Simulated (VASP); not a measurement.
# Cd2S (P3m1) in VASP: notebook, part 2 of 2

VASP 6.6.1. Earlier steps stand in the parts before.

### Step 3. Single point, LDA

This run uses another cell than the first one, of 19.90 Å³/atom.

INCAR reads:

```
SYSTEM = Cd2S
PREC = Accurate
ENCUT = 520
EDIFF = 1E-7
ISMEAR = -1
SIGMA = 0.1
LREAL = .False.
LASPH = .True.
NELM = 60
ALGO = Normal
ISIF = 2
LWAVE = .False.
LCHARG = .False.
NBANDS = 22
```

KPOINTS reads:

```
regular mesh
0
Gamma
  10 10 6
  0 0 0
```

POSCAR reads:

```
Cd2S
1.0
    3.4954076776      0.0000000000      0.0000000000
   -1.7477038388      3.0271118454      0.0000000000
    0.0000000000      0.0000000000      5.6408479237
Cd S
2 1
Direct
    0.6666666667      0.3333333333      0.5949471237
    0.3333333333      0.6666666667      0.9329625615
    0.3333333333      0.6666666667      0.3492473147
```

Potentials or basis: VASP PAW LDA potentials, release 64 (Cd, S).

On the command line:

```console
$ cat potpaw_LDA.64/Cd/POTCAR potpaw_LDA.64/S/POTCAR > POTCAR
$ mpirun -np 1 vasp_std > vasp.out
```

It took 34 s on 1 thread of Intel Xeon 6975P-C (Granite Rapids), shared host; peak memory 0.2 GiB.

The run converged. Its results:

- Free energy: -7.8812 eV
- Pressure: 11.0 GPa
- Largest force: 0.026 eV/Å
- Band gap on the k mesh: zero (bands 15 and 16 overlap by 0.18 eV)

Forces in eV/Å, atoms in the order of the input:
```
Cd   0.000  0.000  0.026
Cd   0.000  0.000 -0.009
S    0.000  0.000 -0.016
```

Stress tensor (GPa, compression positive):
```
10.79  0.00  0.00
 0.00 10.79  0.00
 0.00  0.00 11.42
```

Levels at points of the mesh, in eV from the Fermi level:
| k point | band 13 | band 14 | band 15 | band 16 | band 17 | band 18 |
| --- | --- | --- | --- | --- | --- | --- |
| (0.00, 0.00, 0.00) | -5.13 | -0.10 | -0.10 | 4.66 | 5.37 | 8.20 |
| (0.50, 0.00, 0.00) | -3.66 | -1.48 | -1.39 | -0.09 | 2.80 | 5.37 |
| (0.00, 0.00, 0.50) | -1.32 | -0.03 | -0.03 | 1.36 | 5.48 | 7.86 |
| (0.50, 0.00, 0.50) | -4.24 | -2.13 | -1.05 | 1.59 | 3.86 | 5.00 |

Caveat: the cell stands under pressure; semilocal functionals underestimate gaps, so a narrow gap can read as zero.

### Step 4. Single point, LDA

This run uses another cell than the first one, of 21.34 Å³/atom.

INCAR reads:

```
SYSTEM = Cd2S
ALGO = Normal
EDIFF = 1E-6
ENCUT = 520
ISIF = 2
ISMEAR = -1
LASPH = .True.
LCHARG = .False.
LREAL = .False.
LWAVE = .False.
NBANDS = 22
NELM = 80
PREC = Accurate
SIGMA = 0.1
```

KPOINTS reads:

```
k-points
0
Gamma
  10 10 6
  0 0 0
```

POSCAR reads:

```
Cd2S
1.0
    3.6320277449      0.0000000000      0.0000000000
   -1.8160138725      3.1454282944      0.0000000000
    0.0000000000      0.0000000000      5.6048814637
Cd S
2 1
Direct
    0.6666666667      0.3333333333      0.5908366792
    0.3333333333      0.6666666667      0.9303420480
    0.3333333333      0.6666666667      0.3559782728
```

Potentials or basis: VASP PAW LDA potentials, release 64 (Cd, S).

On the command line:

```console
$ cat potpaw_LDA.64/Cd/POTCAR potpaw_LDA.64/S/POTCAR > POTCAR
$ mpirun -np 1 vasp_std > vasp.out
```

OUTCAR:

```text
SYSTEM = Cd2S
   EDIFF = 1E-6
   ENCUT = 520
   ISIF = 2
   ISMEAR = -1
   LASPH = .True.
   LREAL = .False.
   NELM = 80
   PREC = Accurate

 ion  position               nearest neighbor table
   1  0.667  0.333  0.591-   3 2.48   3 2.48   3 2.48   2 2.83   2 2.83   2 2.83
   2  0.333  0.667  0.930-   3 2.39   1 2.83   1 2.83   1 2.83   3 3.22
   3  0.333  0.667  0.356-   2 2.39   1 2.48   1 2.48   1 2.48   2 3.22

  LATTYP: Found a hexagonal cell.
 ALAT       =     3.6320277449
 C/A-ratio  =     1.5431824472

  Lattice vectors:

 A1 = (   3.6320277449,   0.0000000000,   0.0000000000)
 A2 = (  -1.8160138725,   3.1454282944,   0.0000000000)
[... 785 lines left out ...]
 [... further k-points ...]
[... 5 lines left out ...]
  --------------------------------------------------------------------------------------
  -------------------------------------------------------------------------------------
  Total        2.2516535      2.2516535      2.4141374     -0.0000000     -0.0000000     -0.0000000
  in kB       56.3399908     56.3399908     60.4055985     -0.0000000     -0.0000000     -0.0000000
  external PRESSURE =      57.6951934 kB  Pullay stress =       0.0000000 kB

 VOLUME and BASIS-vectors are now :
 -----------------------------------------------------------------------------
  energy-cutoff  :      520.00
  volume of cell :       64.03
      direct lattice vectors                 reciprocal lattice vectors
     3.632027745  0.000000000  0.000000000     0.275328293  0.158960864  0.000000000
    -1.816013872  3.145428294  0.000000000     0.000000000  0.317921728  0.000000000
     0.000000000  0.000000000  5.604881464     0.000000000  0.000000000  0.178415905

 POSITION                                       TOTAL-FORCE (eV/Angst)
 -----------------------------------------------------------------------------------
      1.81601      1.04848      3.31157        -0.000000      0.000000      0.025662
     -0.00000      2.09695      5.21446        -0.000000      0.000000     -0.010380
     -0.00000      2.09695      1.99522         0.000000     -0.000000     -0.015282
 -----------------------------------------------------------------------------------
    total drift:                                0.000000     -0.000000     -0.000410

  FREE ENERGIE OF THE ION-ELECTRON SYSTEM (eV)
  ---------------------------------------------------
  free  energy   TOTEN  =        -8.0988466691 eV

  energy  without entropy=       -8.0896514468  energy(sigma->0) =       -8.09424906
```

OSZICAR:

```text
N       E                     dE             d eps       ncg     rms          rms(c)
DAV:   1     0.222162892530E+03    0.22216E+03   -0.15469E+04  3168   0.132E+03
DAV:   2     0.289041133913E+00   -0.22187E+03   -0.21165E+03  3522   0.346E+02
DAV:   3    -0.888512439155E+01   -0.91742E+01   -0.91257E+01  3842   0.729E+01
DAV:   4    -0.895392913083E+01   -0.68805E-01   -0.68790E-01  3390   0.584E+00
DAV:   5    -0.895468150354E+01   -0.75237E-03   -0.75236E-03  3886   0.596E-01    0.113E+01
DAV:   6    -0.813289403118E+01    0.82179E+00   -0.14717E+00  4232   0.151E+01    0.825E+00
DAV:   7    -0.811142294264E+01    0.21471E-01   -0.51241E-01  3756   0.476E+00    0.348E+00
DAV:   8    -0.810219640997E+01    0.92265E-02   -0.95537E-02  3592   0.325E+00    0.441E-01
DAV:   9    -0.809883161594E+01    0.33648E-02   -0.16698E-02  3792   0.149E+00    0.151E-01
DAV:  10    -0.809885555014E+01   -0.23934E-04   -0.11606E-03  3450   0.304E-01    0.111E-01
DAV:  11    -0.809887466356E+01   -0.19113E-04   -0.33284E-04  3642   0.135E-01    0.349E-02
DAV:  12    -0.809884762304E+01    0.27041E-04   -0.14603E-04  3910   0.100E-01    0.260E-02
DAV:  13    -0.809884676411E+01    0.85893E-06   -0.14804E-05  3540   0.345E-02    0.736E-03
DAV:  14    -0.809884666912E+01    0.94994E-07   -0.12987E-06  2350   0.104E-02
   1 F= -.80988467E+01 E0= -.80942491E+01  d E =-.919522E-02
```

Run time: 35 s. Hardware: 1 thread of Intel Xeon 6975P-C (Granite Rapids), shared host; peak memory 0.2 GiB.

Results:

```
Free energy            : -8.0988 eV
Pressure               : 5.8 GPa
Largest force          : 0.026 eV/Å
Band gap on the k mesh : 0.19 eV (least direct gap 0.86 eV)
```

Forces on the atoms (eV/Å):
```
Cd   0.000  0.000  0.026
Cd   0.000  0.000 -0.010
S    0.000  0.000 -0.015
```

Caveat: the cell stands under pressure.

### Step 5. Summary

| cell | gap on the mesh (eV) | pressure (GPa) | largest force (eV/Å) |
| --- | --- | --- | --- |
| a = 3.283, b = 3.283, c = 5.748 Å, angles 90.0, 90.0, 120.0°, 3 atoms, atomic positions A | none | 21.4 | 0.06 |
| a = 3.495, b = 3.495, c = 5.641 Å, angles 90.0, 90.0, 120.0°, 3 atoms, atomic positions B | none | 11.0 | 0.03 |
| a = 3.632, b = 3.632, c = 5.605 Å, angles 90.0, 90.0, 120.0°, 3 atoms, atomic positions C | 0.19 | 5.8 | 0.03 |

Alike in all rows: task single point; level LDA; potentials or basis VASP PAW LDA potentials, release 64 (Cd, S); no spin polarisation; k mesh 10 × 10 × 6; cutoff (eV) 520; smearing fermi-dirac 0.1 eV.

Caveats: the cell stands under pressure; semilocal functionals underestimate gaps, so a narrow gap can read as zero (at least some runs).

Total energies depend on the potentials used, so only differences within one code and one set of settings carry meaning.
